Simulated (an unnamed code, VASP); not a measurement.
# EuO in two plane-wave programs, part 3 of 3

One calculation is typed for both programs; each brings its own data sets and cutoff. How far apart do they land? The cell is taken from a series of VASP runs on this material, whose earlier steps may have relaxed, scaled or displaced it; both programs get it as it stands.

VASP 6.6.1 and the unnamed code.

So far. Step 5 (unnamed code: single point, PBEsol, DFT+U, volume scaled by …): The run ends at a pressure of 7.80 GPa. Step 6 (VASP: single point, PBEsol, DFT+U, volume scaled by …): The run ends at a pressure of 6.94 GPa.

## Step 8: VASP: single point, PBEsol, DFT+U, volume scaled by 1.04

Level of this step: PBEsol, DFT+U (Eu f 6 eV), spin-polarised from a ferromagnetic start; plane waves and PAW (Eu, O) (VASP).

With cell and atoms fixed, the geometry can't cause a difference; cores, projectors, grids and the points listed under the comparison can. The cell compared in this pair holds 33.92 Å³, against 30.66 Å³ for the pair before.

The input, INCAR:

```
SYSTEM = EuO
PREC = Accurate
ENCUT = 520
EDIFF = 1E-06
NELM = 150
ISMEAR = 0
SIGMA = 0.05
LREAL = .FALSE.
ALGO = Normal
GGA = PS
NBANDS = 22
ISPIN = 2
MAGMOM = 6.728 -0.104
LDAU = .TRUE.
LDAUTYPE = 2
LDAUL = 3 -1
LDAUU = 6 0
LDAUJ = 0 0
LDAUPRINT = 1
LASPH = .TRUE.
LMAXMIX = 6
AMIX = 0.2
BMIX = 1E-04
AMIX_MAG = 0.8
BMIX_MAG = 1E-04
LORBIT = 11
LWAVE = .FALSE.
LCHARG = .FALSE.
KPAR = 4
ISIF = 2
```

The input, POSCAR:

```
EuO
1.0
    0.0000000000      2.5693280039      2.5693280039
    2.5693280039      0.0000000000      2.5693280039
    2.5693280039      2.5693280039      0.0000000000
Eu O
1 1
Direct
    0.0000000000      0.0000000000      0.0000000000
    0.5000000000      0.5000000000      0.5000000000
```

The input, KPOINTS:

```
Automatic mesh
0
Gamma
8 8 8
0 0 0
```

Potentials, in the order of the species: Eu and O (PBE family, release 64).

Run with:

```sh
> mpirun -np 4 vasp_std
```

Numbers of over 12 decimals in the logs are rounded to 6 here.

What it wrote:

```text
[... set-up lines as in an earlier step ...]
 entering main loop
       N       E                     dE             d eps       ncg     rms          rms(c)
DAV:   1     0.153799621407E+03    0.15380E+03   -0.88735E+03  3560   0.486E+03
DAV:   2     0.289231539076E+01   -0.15091E+03   -0.13063E+03  3502   0.424E+02
DAV:   3    -0.144365373959E+02   -0.17329E+02   -0.16959E+02  3624   0.116E+02
DAV:   4    -0.167311804940E+02   -0.22946E+01   -0.22777E+01  4828   0.259E+01
[...]
DAV:  14    -0.217514639262E+02    0.16755E-04   -0.21521E-04  4232   0.261E-01    0.170E-01
DAV:  15    -0.217514488444E+02    0.15082E-04   -0.50563E-05  4066   0.108E-01    0.155E-01
DAV:  16    -0.217514484342E+02    0.41021E-06   -0.26146E-06  3388   0.342E-02
   1 F= -.21751448E+02 E0= -.21751370E+02  d E =-.156122E-03  mag=     7.0000
```

Parts of OUTCAR (step 8):

```text
  Total       -0.6883243     -0.6883243     -0.6883243     -0.0000000      0.0000000     -0.0000000
  in kB      -32.5098562    -32.5098562    -32.5098562     -0.0000000      0.0000000     -0.0000000
  external PRESSURE =     -32.5098562 kB  Pullay stress =       0.0000000 kB

 POSITION                                       TOTAL-FORCE (eV/Angst)
 -----------------------------------------------------------------------------------
      0.00000      0.00000      0.00000         0.000000      0.000000      0.000000
      2.56933      2.56933      2.56933        -0.000000     -0.000000     -0.000000
 -----------------------------------------------------------------------------------
    total drift:                                0.000000      0.000000      0.000000

  FREE ENERGIE OF THE ION-ELECTRON SYSTEM (eV)
  ---------------------------------------------------
  free  energy   TOTEN  =       -21.7514484342 eV

  energy  without entropy=      -21.7512923125  energy(sigma->0) =      -21.75137037

 magnetization (x)
# of ion       s       p       d       f       tot
--------------------------------------------------
    1       -0.011  -0.100   0.075   6.769   6.732
    2       -0.005  -0.096   0.000   0.000  -0.101
--------------------------------------------------
tot         -0.017  -0.196   0.075   6.769   6.631

[... 1 part as in an earlier step ...]

[... 2 further parts left out ...]
[key lines of the parts left out:]
E-fermi :   3.4989
```

The run ends at a pressure of -3.25 GPa.

## Step 9: unnamed code: single point, PBEsol, DFT+U, volume scaled by 1.04

The same cell, functional, mesh and smearing now go to the unnamed code, which takes its cutoff from its data sets.

The cell is a member of a volume series, scaled by 1.04 from a relaxed one, so a pressure remains.

The input, input.yaml:

```yaml
crystal:
  lattice:
    - [0.0, 2.5693280039, 2.5693280039]
    - [2.5693280039, 0.0, 2.5693280039]
    - [2.5693280039, 2.5693280039, 0.0]
  atoms:
    - { symbol: Eu, position: [0.0, 0.0, 0.0], spin: 6.728 }
    - { symbol: O, position: [0.5, 0.5, 0.5], spin: -0.104 }
hamiltonian:
  xc: pbesol
  pseudopotentials: { kind: paw }
  hubbard: { sites: [{ species: Eu, l: f, u_eff: 6.0 }] }
magnetization:
  spin_polarized: true
kpoints:
  mp_grid: { grid: [8, 8, 8] }
scf:
  occupations: { method: gaussian, width: 0.05 }
  n_extra_bands: 9
output:
  forces: true
  stress: true
  eigenvalues: true
  write_density: true
  write_potential: true
  elf: true
  volumetric_format: npy
```

Run with:

```sh
> dft run input.yaml --threads 2 --pin off --max-ram 4608MiB --backend cpu --events-out ev --progress --plain --runs-dir out
```

What it wrote:

```text
[...]
Crystal: 2 atoms, lattice volume = 33.923 Å³
Basis set: ecut = 420 eV, 645 PW (Γ), exchange–correlation on 50×50×50 points (8 copies of the dense FFT grid, shifted against one another)
Bands: 22, of which v1, the nominal top of the filled ones, is band 12 counted from 1 (11 counted from 0)
Symmetry: 48 space group operations
[...]
k-point 1 ↑: bands = [... 8 lower, 11.3390, 11.7471, 11.7471, 11.8014, 12.3041, 12.3870, 12.3870, 14.4562, ... 5 higher]
  k-point 2 ↑: bands = [... 8 lower, 11.3988, 11.6400, 11.6400, 11.8048, 11.9911, 12.0557, 12.0557, 15.8539, ... 5 higher]
  k-point 28 ↓: bands = [... 8 lower, 16.4694, 16.4694, 19.3801, 21.8968, 22.0360, 22.0360, 22.3607, 22.3655, ... 5 higher]
Occupation matrices written to <dir>
[key lines of the parts left out:]
SCF converged after 14 iterations (8 of them in the search for the orbital order of the open f shells)
Magnetization: 7.0000 μB (15.0000 up, 8.0000 down)
Free energy (F): -9227.988668 eV
Fermi energy:    12.650746 eV
P = ⅓ Tr σ = -2.8726 GPa (-28.726 kbar)
```

It took 6.2 s on 2 threads of Arm Neoverse V2, shared host; peak memory 0.38 GiB; 10 s of CPU time.

The run ends at a pressure of -2.87 GPa.

## Step 10: Differences

Compared:

| quantity | unnamed code | VASP | difference |
| --- | --- | --- | --- |
| pressure (GPa) | -2.87 | -3.25 | +0.38 |
| pressure without the unnamed code's Pulay correction (GPa) | -3.36 | -3.25 | -0.11 |
| gap on the k mesh (eV) | 0.152 | 0.000 | +0.152 |
| total moment (μB) | 7.00 | 7.00 | 0.00 |
| moment on Eu1 (μB) | 6.75 | 6.73 | +0.01 |
| moment on O2 (μB) | -0.09 | -0.10 | +0.01 |

Our record labels this cell a metal in VASP alone; each run is judged by its own test, so with a small gap or wide smearing the label says little about the levels. A gap on the mesh is an upper bound, since the band edges may lie between its points. The unnamed code's pressure holds a Pulay correction of 0.49 GPa; VASP's holds none.

## Step 11: Summary of results

| Item | Value |
| --- | --- |
| difference in total moment (band structure, PBEsol, DFT+U) | 0 μB |
| difference in pressure (band structure, PBEsol, DFT+U) | 0.75 GPa |
| difference in total moment (single point, PBEsol, DFT+U, volume scaled by 0.94) | 0 μB |
| difference in pressure (single point, PBEsol, DFT+U, volume scaled by 0.94) | 0.86 GPa |
| difference in gap on the k mesh (single point, PBEsol, DFT+U, volume scaled by 1.04) | 0.15 eV |

**Reading.** The difference in gap on the k mesh is 0.15 eV (single point, PBEsol, DFT+U, volume scaled by 1.04). 1 further run of this series is not shown here. How closely two codes agree says nothing of how well the functional describes the real material.

[Lines on the potential files, build, host, timing and source positions are cut from VASP's logs without a mark.]

[Logs are printed without paths, hosts, clocks, repeated set-up lines and the standing remarks that a program may print on its own settings, such as how far it seeks lower states.]

[Hosts, paths, dates, database ids (printed as entryN), source tags and the programs' standing remarks are cut or masked in the printed files.]
